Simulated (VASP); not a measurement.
## CO2: electronic free energy of the static lattice less the lowest against volume, fitted and tested on a withheld row

System: CO2, 2 C and 4 O in the cell, space group I-42d. From the study “A VASP study of CO2 (r2SCAN): structure first, properties next”.

Method: r2SCAN; plane waves and PAW (C, O) (VASP 6.6.1). Settings shared by all rows: PAW datasets (C, O), PAW release PBE 64, 8×8×8 k-mesh, ENCUT 520 eV, ISMEAR 0, SIGMA 0.05 eV. Semilocal functionals usually underestimate gaps. No search among competing phases was made, and a listed structure need not be the one stable at ambient conditions. All values are for a static lattice at zero temperature.

Each row is one run; the cell is scaled evenly and the fractional positions agree within 0.0002.

Computed values, one withheld:

```tsv
volume (Å³/atom)	electronic free energy of the static lattice less the lowest (meV/atom)
7.1644	28.31
7.3168	12.44
7.4692	3.24
7.6217	0.00
7.7741	2.18
7.9265	?
8.079	20.60
```

**Question.** Fit the rows given and predict the electronic free energy of the static lattice less the lowest at volume = 7.9265 Å³/atom.

**Law.** Energy against volume follows the Birch–Murnaghan form, which is a polynomial in the Eulerian strain: third order, a cubic in t = (V/7.6217)^(−2/3) − 1. In symbols, E = c0 + c1 t + c2 t² + c3 t³, with electronic free energy of the static lattice less the lowest in meV/atom.

**Fit.** Least squares on 6 rows gives c0 = 0.0079565, c1 = 32.382, c2 = 15108.3 and c3 = 1921.89.

```tsv
volume (Å³/atom)	t	computed	fit	computed − fit
7.1644	0.042113	28.31	28.309	0.001
7.3168	0.027591	12.44	12.443	-0.003
7.4692	0.013566	3.24	3.232	0.008
7.6217	0	0.00	0.008	-0.008
7.7741	-0.013112	2.18	2.177	0.003
8.079	-0.038101	20.60	20.600	0.000
```

The slope vanishes at t = -0.001072, so the minimum lies at V = 7.6217 × (1 + t)^(−3/2) = 7.634 Å³/atom. There B = V d²E/dV² = (4/9)(1 + t)² (d²E/dt²) / V = 281 GPa.

Shape and fractional positions are held, so this modulus can lie above that of a cell free to relax.

**Prediction.** At volume = 7.9265 Å³/atom, t = -0.025803, so the law predicts 9.198 meV/atom. The computed value is 9.19 meV/atom, 0.008 below the prediction. The row lies between fitted rows, so this is an interpolation. The miss is 1.7 times the rms residual of the fit, 0.005.

Measured cost of this study's runs, whether or not they are used above (VASP, SCF, r2SCAN, CO2, 6 atoms, k-mesh 8×8×8, cutoff 520 eV): 7 runs, 64 to 69 s each, on 4 MPI ranks of AMD EPYC 7R43 (Zen 3), shared host.

[Lines on the potential files, build, host, timing and source positions are cut from VASP's logs without a mark.]

[Logs are printed without paths, hosts, clocks, repeated set-up lines and the standing remarks that a program may print on its own settings, such as how far it seeks lower states.]

[Hosts, paths, dates, database ids (printed as entryN), source tags and the programs' standing remarks are cut or masked in the printed files.]

[A measured line is paired with the nearest computed mode of its activity, which favours agreement.]

[In band tables of VASP the shares of atoms and orbitals are scaled to a sum of 1 inside the atoms' spheres.]
